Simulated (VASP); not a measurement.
# BaCa2Ge2: convergence with the precision settings, part 2 of 3

Aim: find what the precision settings change for BaCa2Ge2, and what they cost. The atoms are off their equilibrium sites, so that forces can be compared too. The series runs use PBEsol, on a cell relaxed with PBE. The cell is invented: it takes the structure of COD entry 1563694, BaCd2Ge2 (space group 139 there), with some of its atoms replaced by other elements, volume scaled by an estimate. It may not be a known or stable phase. Left out of this account: 3 further runs (self-consistent run: it shows nothing beyond the runs told; self-consistent run: a spoilt try).

VASP 6.6.1, plane waves and PAW; the level of theory is named at each step.

Still holding for the runs below: The k-mesh is coarse for a metal.

So far. Step 2 (Rough relaxation of the start cell): It ends with a largest force of 0.007 eV/Å and a pressure of -0.06 GPa.

## (3) Precision settings: PREC = Low

This step: PBEsol; plane waves and PAW (Ba_sv, Ge_d, Ca_sv); invented cell (VASP 6.6.1).

PREC sets the FFT grids, and LREAL, ADDGRID and LASPH trade speed for accuracy. PBEsol restores the gradient expansion of exchange and is tuned for the cells of solids.

File INCAR:

```
SYSTEM = BaCa2Ge2
PREC = Low
ENCUT = 410
EDIFF = 1E-06
NELM = 100
ISMEAR = -1
SIGMA = 0.05
LREAL = .FALSE.
ALGO = Normal
GGA = PS
NBANDS = 35
LORBIT = 11
LWAVE = .FALSE.
LCHARG = .FALSE.
KPAR = 2
ISIF = 2
```

File POSCAR:

```
BaCa2Ge2
1.0
   -2.4976635682      2.4976635682      6.3130528909
    2.4976635682     -2.4976635682      6.3130528909
    2.4976635682      2.4976635682     -6.3130528909
Ba Ge Ca
1 2 2
Direct
    0.0051240000     -0.0059130000      0.0024360000
    0.3899580000      0.3852030000     -0.0229940000
    0.6061980000      0.6037870000      0.0054360000
    0.7420420000      0.2605390000      0.5031220000
    0.2437690000      0.7506270000      0.4963370000
```

File KPOINTS:

```
Automatic mesh
0
Gamma
5 5 6
0 0 0
```

PAW data sets: Ba_sv, Ge_d and Ca_sv (PBE family, release 64).

The structure was displaced a little from the last result, to break its symmetry.

Launch:

```sh
$ mpirun -np 2 vasp_std
```

Log:

```text
[banner, memory and clock lines left out]
running    2 mpi-ranks, on    1 nodes
 distrk:  each k-point on    1 cores,    2 groups
 distr:  one band on    1 cores,    1 groups

 POSCAR found type information on POSCAR BaGeCa
 POSCAR found :  3 types and       5 ions
|                                                                             |
|               ----> ADVICE to this user running VASP <----                  |
|                                                                             |
|     You enforced a specific xc type in the INCAR file but a different       |
|     [... a line on the potential file left out ...]
|     I HOPE YOU KNOW WHAT YOU ARE DOING!                                     |
|                                                                             |

 LDA part: xc-table for (Slater+PW92), standard interpolation
|                                                                             |
|           W    W    AA    RRRRR   N    N  II  N    N   GGGG   !!!           |
|           W    W   A  A   R    R  NN   N  II  NN   N  G    G  !!!           |
|           W    W  A    A  R    R  N N  N  II  N N  N  G       !!!           |
|           W WW W  AAAAAA  RRRRR   N  N N  II  N  N N  G  GGG   !            |
|           WW  WW  A    A  R   R   N   NN  II  N   NN  G    G                |
|           W    W  A    A  R    R  N    N  II  N    N   GGGG   !!!           |
|                                                                             |
|     Your reciprocal lattice and k-lattice belong to different lattice       |
|     classes:                                                                |
|                                                                             |
|        The reciprocal lattice is body-centered tetragonal,                  |
|        whereas your k-lattice is base-centered monoclinic.                  |
|                                                                             |
|     Results are often still useful ...                                      |
|                                                                             |

 POSCAR, INCAR and KPOINTS ok, starting setup
 FFT: planning ... GRIDC
 FFT: planning ... GRID_SOFT
 FFT: planning ... GRID
 WAVECAR not read
 entering main loop
       N       E                     dE             d eps       ncg     rms          rms(c)
DAV:   1     0.579244289651E+03    0.57924E+03   -0.25293E+04  6178   0.248E+03
DAV:   2     0.668966062586E+02   -0.51235E+03   -0.50286E+03  5544   0.699E+02
DAV:   3    -0.123834070374E+02   -0.79280E+02   -0.78229E+02  6898   0.187E+02
DAV:   4    -0.189456717445E+02   -0.65623E+01   -0.65347E+01  8344   0.537E+01
DAV:   5    -0.192894068947E+02   -0.34374E+00   -0.34337E+00  8288   0.105E+01    0.606E+00
DAV:   6    -0.188561698638E+02    0.43324E+00   -0.13566E+00  8024   0.393E+00    0.314E+00
DAV:   7    -0.188023951142E+02    0.53775E-01   -0.31385E-01  6984   0.362E+00    0.965E-01
DAV:   8    -0.188014227752E+02    0.97234E-03   -0.25673E-02  7976   0.121E+00    0.214E-01
DAV:   9    -0.188014955259E+02   -0.72751E-04   -0.27486E-03  8128   0.595E-01    0.823E-02
DAV:  10    -0.188016162154E+02   -0.12069E-03   -0.10580E-03  6616   0.449E-01    0.328E-02
DAV:  11    -0.188016091714E+02    0.70440E-05   -0.11815E-04  7216   0.208E-01    0.141E-02
DAV:  12    -0.188016120689E+02   -0.28976E-05   -0.46025E-05  6808   0.464E-02    0.343E-03
DAV:  13    -0.188016120252E+02    0.43778E-07   -0.32672E-06  5856   0.178E-02
   1 F= -.18801612E+02 E0= -.18777044E+02  d E =-.491366E-01
```

Run time: 1.8 min. Hardware: 2 MPI ranks of Intel Xeon Platinum 8259CL at 2.50GHz (Skylake/Cascade Lake), shared host; peak memory 0.68 GiB.

Parts of OUTCAR (step 3):

```text
  LATTYP: Found a body centered tetragonal cell.
 ALAT       =     4.9953271364
 C/A-ratio  =     2.5275833668

 Subroutine GETGRP returns: Found  1 space group operations
 (whereof  1 operations were pure point group operations)

The static configuration has the point symmetry C_1 .

 Found     76 irreducible k-points:

   k-points           NKPTS =     76   k-points in BZ     NKDIM =     76   number of bands    NBANDS=     35

   dimension x,y,z NGX =    36 NGY =   36 NGZ =   36
   dimension x,y,z NGXF=    40 NGYF=   40 NGZF=   40

   ENCUT  =  410.0 eV  30.13 Ry    5.49 a.u.  11.94 11.94 11.94*2*pi/ulx,y,z

   NELECT =      58.0000    total number of electrons

 E-fermi :   3.0496

 k-point     1 :       0.0000    0.0000    0.0000
  band No.  band energies     occupation
    ...
     25      -0.2851      2.00000
     26       2.1072      2.00000
     27       2.1156      2.00000
     28       2.9764      1.62462
     29       2.9929      1.51368
     30       3.2235      0.05989
     31       4.0009      0.00000
     32       4.1132      0.00000
     33       4.2958      0.00000
     34       5.5778      0.00000
    ...

 k-point     2 :       0.2000    0.0000   -0.0000
  band No.  band energies     occupation
    ...
     25       0.0052      2.00000
     26       1.3740      2.00000
     27       1.9554      2.00000
     28       2.5885      1.99980
     29       3.0477      1.01910
     30       3.2116      0.07551
     31       4.3508      0.00000
     32       4.4904      0.00000
     33       4.9387      0.00000
     34       5.2853      0.00000
    ...

  Total       -1.7681585     -1.7675107     -1.5445264      0.0248168      0.1204838      0.1290500
  in kB      -17.9830971    -17.9765077    -15.7086413      0.2523994      1.2253832      1.3125063
  external PRESSURE =     -17.2227487 kB  Pullay stress =       0.0000000 kB

 POSITION                                       TOTAL-FORCE (eV/Angst)
 -----------------------------------------------------------------------------------
      2.47618     -2.46401      6.29269         0.032843     -0.078180      0.060973
      2.42836      2.45211     -1.27426         0.105495      0.032946     -0.090243
      0.00756      0.01960      7.60438         0.049259     -0.054989     -0.011260
      0.05400      2.45926      3.15311        -0.210679      0.067561      0.017660
      2.50564     -0.02628      3.14427         0.023082      0.032662      0.022871
 -----------------------------------------------------------------------------------
    total drift:                               -0.005507     -0.002136     -0.036444

  FREE ENERGIE OF THE ION-ELECTRON SYSTEM (eV)
  ---------------------------------------------------
  free  energy   TOTEN  =       -18.8016120252 eV

  energy  without entropy=      -18.7524754204  energy(sigma->0) =      -18.77704372

 total charge
# of ion       s       p       d       tot
------------------------------------------
    1        2.012   5.568   0.312   7.892
    2        1.149   1.156   9.971  12.275
    3        1.149   1.160   9.970  12.279
    4        2.070   5.843   0.236   8.149
    5        2.070   5.843   0.237   8.150
--------------------------------------------------
tot          8.450  19.569  20.726  48.745

[... 1 part as in an earlier step ...]

[... 7 further parts left out ...]
```

The PAW data sets were made with PBE, which is usual practice but a small mismatch for other functionals.

This step gave:

```
SCF cycles              : 13
irreducible k-points    : 76
symmetry operations     : 1
free energy (TOTEN)     : -18.80 eV
energy at zero smearing : -18.78 eV
Fermi energy            : 3.050 eV
pressure                : -1.722 GPa
```

The series starts at -3.7554 eV an atom and -1.72 GPa, after 13 cycles in 1.8 min.

## (4) Precision settings: PREC = Medium

INCAR, as its differences from that of step 3:

```diff
@@ -1,3 +1,3 @@
 SYSTEM = BaCa2Ge2
-PREC = Low
+PREC = Medium
 ENCUT = 410
```

POSCAR is that of step 3.

KPOINTS is that of step 3.

Launch:

```sh
$ mpirun -np 2 vasp_std
```

Log:

```text
[banner, memory and clock lines left out]
running    2 mpi-ranks, on    1 nodes
[...]
[... a notice as in an earlier step ...]

 LDA part: xc-table for (Slater+PW92), standard interpolation
 [... a notice as in an earlier step ...]

 POSCAR, INCAR and KPOINTS ok, starting setup
[...]
entering main loop
       N       E                     dE             d eps       ncg     rms          rms(c)
DAV:   1     0.579243248068E+03    0.57924E+03   -0.25293E+04  6178   0.248E+03
DAV:   2     0.668976607387E+02   -0.51235E+03   -0.50286E+03  5544   0.699E+02
DAV:   3    -0.123820135694E+02   -0.79280E+02   -0.78228E+02  6898   0.187E+02
DAV:   4    -0.189441417432E+02   -0.65621E+01   -0.65346E+01  8344   0.537E+01
[...]
DAV:  11    -0.187991411412E+02    0.71499E-05   -0.11805E-04  7216   0.207E-01    0.144E-02
DAV:  12    -0.187991438188E+02   -0.26776E-05   -0.47564E-05  6768   0.472E-02    0.347E-03
DAV:  13    -0.187991437722E+02    0.46635E-07   -0.34452E-06  6024   0.164E-02
   1 F= -.18799144E+02 E0= -.18774572E+02  d E =-.491445E-01
```

It took 1.9 min on 2 MPI ranks; peak memory 0.72 GiB.

From OUTCAR (step 4):

```text
  Total       -1.7747990     -1.7682969     -1.5222352      0.0223629      0.1310975      0.1352939
  in kB      -18.0506340    -17.9845037    -15.4819277      0.2274422      1.3333297      1.3760093
  external PRESSURE =     -17.1723551 kB  Pullay stress =       0.0000000 kB

 POSITION                                       TOTAL-FORCE (eV/Angst)
 -----------------------------------------------------------------------------------
      2.47618     -2.46401      6.29269         0.030842     -0.077943      0.052410
      2.42836      2.45211     -1.27426         0.111788      0.023997     -0.112101
      0.00756      0.01960      7.60438         0.049721     -0.048862      0.030637
      0.05400      2.45926      3.15311        -0.212766      0.068643      0.011400
      2.50564     -0.02628      3.14427         0.020416      0.034165      0.017653
 -----------------------------------------------------------------------------------
    total drift:                                0.003352     -0.000564     -0.007726

  FREE ENERGIE OF THE ION-ELECTRON SYSTEM (eV)
  ---------------------------------------------------
  free  energy   TOTEN  =       -18.7991437722 eV

  energy  without entropy=      -18.7499993000  energy(sigma->0) =      -18.77457154

[... 2 parts as in an earlier step ...]

[... 1 further part left out ...]
[key lines of the parts left out:]
E-fermi :   3.0489
```

Against the first of the series the energy moves by +0.49 meV an atom and the pressure by +0.01 GPa, after 13 cycles in 1.9 min.

## (5) Precision settings: PREC = Normal

INCAR, as its differences from that of step 4:

```diff
@@ -1,3 +1,3 @@
 SYSTEM = BaCa2Ge2
-PREC = Medium
+PREC = Normal
 ENCUT = 410
```

POSCAR is that of step 4.

KPOINTS is that of step 4.

Launch:

```sh
$ mpirun -np 2 vasp_std
```

Log:

```text
[... set-up lines as in an earlier step ...]
 entering main loop
       N       E                     dE             d eps       ncg     rms          rms(c)
DAV:   1     0.579242491586E+03    0.57924E+03   -0.25293E+04  6178   0.248E+03
DAV:   2     0.668972753635E+02   -0.51235E+03   -0.50286E+03  5544   0.699E+02
DAV:   3    -0.123821920769E+02   -0.79279E+02   -0.78228E+02  6898   0.187E+02
DAV:   4    -0.189442694664E+02   -0.65621E+01   -0.65345E+01  8344   0.537E+01
[...]
DAV:  11    -0.187991673447E+02    0.71643E-05   -0.11808E-04  7216   0.207E-01    0.144E-02
DAV:  12    -0.187991699888E+02   -0.26441E-05   -0.47803E-05  6752   0.474E-02    0.347E-03
DAV:  13    -0.187991699414E+02    0.47372E-07   -0.34722E-06  6016   0.163E-02
   1 F= -.18799170E+02 E0= -.18774597E+02  d E =-.491456E-01
```

Elapsed: 1.9 min, on 2 MPI ranks; peak memory 0.78 GiB; 3.7 min of CPU time.

Parts of OUTCAR (step 5):

```text
  Total       -1.7697518     -1.7732369     -1.5452211      0.0222208      0.1308285      0.1326372
  in kB      -17.9993017    -18.0347470    -15.7157067      0.2259972      1.3305947      1.3489900
  external PRESSURE =     -17.2499185 kB  Pullay stress =       0.0000000 kB

 POSITION                                       TOTAL-FORCE (eV/Angst)
 -----------------------------------------------------------------------------------
      2.47618     -2.46401      6.29269         0.031743     -0.078511      0.050697
      2.42836      2.45211     -1.27426         0.108421      0.023892     -0.109972
      0.00756      0.01960      7.60438         0.051186     -0.046822      0.035115
      0.05400      2.45926      3.15311        -0.212253      0.067993      0.009234
      2.50564     -0.02628      3.14427         0.020903      0.033448      0.014926
 -----------------------------------------------------------------------------------
    total drift:                                0.001045      0.001070      0.003179

  FREE ENERGIE OF THE ION-ELECTRON SYSTEM (eV)
  ---------------------------------------------------
  free  energy   TOTEN  =       -18.7991699414 eV

  energy  without entropy=      -18.7500243514  energy(sigma->0) =      -18.77459715

[... 2 parts as in an earlier step ...]

[... 1 further part left out ...]
[key lines of the parts left out:]
E-fermi :   3.0487
```

Against the first of the series the energy moves by +0.49 meV an atom while the pressure stays within 0.01 GPa, after 13 cycles in 1.9 min.

## (6) Precision settings: PREC = Single

INCAR, as its differences from that of step 5:

```diff
@@ -1,3 +1,3 @@
 SYSTEM = BaCa2Ge2
-PREC = Normal
+PREC = Single
 ENCUT = 410
```

POSCAR is that of step 5.

KPOINTS is that of step 5.

Launch:

```sh
$ mpirun -np 2 vasp_std
```

Log:

```text
[... set-up lines as in an earlier step ...]
 entering main loop
       N       E                     dE             d eps       ncg     rms          rms(c)
DAV:   1     0.579244132406E+03    0.57924E+03   -0.25293E+04  6178   0.248E+03
DAV:   2     0.668985129737E+02   -0.51235E+03   -0.50286E+03  5544   0.699E+02
DAV:   3    -0.123811895342E+02   -0.79280E+02   -0.78228E+02  6898   0.187E+02
DAV:   4    -0.189433655782E+02   -0.65622E+01   -0.65346E+01  8344   0.537E+01
[...]
DAV:  11    -0.187985170115E+02    0.71108E-05   -0.11804E-04  7208   0.207E-01    0.143E-02
DAV:  12    -0.187985197308E+02   -0.27193E-05   -0.47356E-05  6784   0.471E-02    0.346E-03
DAV:  13    -0.187985196829E+02    0.47892E-07   -0.34031E-06  5968   0.165E-02
   1 F= -.18798520E+02 E0= -.18773948E+02  d E =-.491436E-01
```

The job ended after 3.2 min (2 MPI ranks; peak memory 0.75 GiB; 6.3 min of CPU time).

OUTCAR, selected parts (step 6):

```text
  Total       -1.7671369     -1.7701673     -1.5317536      0.0211409      0.1294334      0.1355572
  in kB      -17.9727067    -18.0035274    -15.5787347      0.2150138      1.3164053      1.3786872
  external PRESSURE =     -17.1849896 kB  Pullay stress =       0.0000000 kB

 POSITION                                       TOTAL-FORCE (eV/Angst)
 -----------------------------------------------------------------------------------
      2.47618     -2.46401      6.29269         0.034232     -0.077544      0.049077
      2.42836      2.45211     -1.27426         0.104540      0.028221     -0.115215
      0.00756      0.01960      7.60438         0.048229     -0.055228      0.041554
      0.05400      2.45926      3.15311        -0.210316      0.069223      0.009258
      2.50564     -0.02628      3.14427         0.023315      0.035327      0.015326
 -----------------------------------------------------------------------------------
    total drift:                               -0.010170     -0.005784      0.005094

  FREE ENERGIE OF THE ION-ELECTRON SYSTEM (eV)
  ---------------------------------------------------
  free  energy   TOTEN  =       -18.7985196829 eV

  energy  without entropy=      -18.7493760849  energy(sigma->0) =      -18.77394788

[... 2 parts as in an earlier step ...]

[... 1 further part left out ...]
[key lines of the parts left out:]
E-fermi :   3.0490
```

Against the first of the series the energy moves by +0.62 meV an atom while the pressure stays within 0.01 GPa, after 13 cycles in 3.2 min.

## (7) Precision settings: PREC = Accurate

INCAR, as its differences from that of step 6:

```diff
@@ -1,3 +1,3 @@
 SYSTEM = BaCa2Ge2
-PREC = Single
+PREC = Accurate
 ENCUT = 410
```

POSCAR is that of step 6.

KPOINTS is that of step 6.

Launch:

```sh
$ mpirun -np 2 vasp_std
```

Log:

```text
[... set-up lines as in an earlier step ...]
 entering main loop
       N       E                     dE             d eps       ncg     rms          rms(c)
DAV:   1     0.579241813756E+03    0.57924E+03   -0.25293E+04  6178   0.248E+03
DAV:   2     0.668969396975E+02   -0.51234E+03   -0.50286E+03  5544   0.699E+02
DAV:   3    -0.123822207149E+02   -0.79279E+02   -0.78228E+02  6898   0.187E+02
DAV:   4    -0.189442638360E+02   -0.65620E+01   -0.65345E+01  8344   0.537E+01
[...]
DAV:  11    -0.187991409436E+02    0.71607E-05   -0.11808E-04  7216   0.207E-01    0.144E-02
DAV:  12    -0.187991435860E+02   -0.26424E-05   -0.47822E-05  6752   0.474E-02    0.347E-03
DAV:  13    -0.187991435389E+02    0.47075E-07   -0.34722E-06  6016   0.162E-02
   1 F= -.18799144E+02 E0= -.18774571E+02  d E =-.491458E-01
```

The job ended after 3.2 min (2 MPI ranks; peak memory 1 GiB; 6.4 min of CPU time).

Parts of OUTCAR (step 7):

```text
  Total       -1.7690491     -1.7734710     -1.5427191      0.0220274      0.1305303      0.1329909
  in kB      -17.9921550    -18.0371275    -15.6902599      0.2240306      1.3275612      1.3525872
  external PRESSURE =     -17.2398475 kB  Pullay stress =       0.0000000 kB

 POSITION                                       TOTAL-FORCE (eV/Angst)
 -----------------------------------------------------------------------------------
      2.47618     -2.46401      6.29269         0.031918     -0.078310      0.051047
      2.42836      2.45211     -1.27426         0.108533      0.024081     -0.108696
      0.00756      0.01960      7.60438         0.050515     -0.047544      0.032093
      0.05400      2.45926      3.15311        -0.212342      0.068254      0.009842
      2.50564     -0.02628      3.14427         0.021376      0.033519      0.015714
 -----------------------------------------------------------------------------------
    total drift:                               -0.000195      0.000065      0.000531

  FREE ENERGIE OF THE ION-ELECTRON SYSTEM (eV)
  ---------------------------------------------------
  free  energy   TOTEN  =       -18.7991435389 eV

  energy  without entropy=      -18.7499977714  energy(sigma->0) =      -18.77457066

[... 2 parts as in an earlier step ...]

[... 1 further part left out ...]
[key lines of the parts left out:]
E-fermi :   3.0487
```

Against the first of the series the energy moves by +0.49 meV an atom while the pressure stays within 0.01 GPa, after 13 cycles in 3.2 min.

(Part 2 of 3 ends here.)

[Lines on the potential files, build, host, timing and source positions are cut from VASP's logs without a mark.]

[Logs are printed without paths, hosts, clocks, repeated set-up lines and the standing remarks that a program may print on its own settings, such as how far it seeks lower states.]

[Hosts, paths, dates, database ids (printed as entryN), source tags and the programs' standing remarks are cut or masked in the printed files.]

[A measured line is paired with the nearest computed mode of its activity, which favours agreement.]

[In band tables of VASP the shares of atoms and orbitals are scaled to a sum of 1 inside the atoms' spheres.]
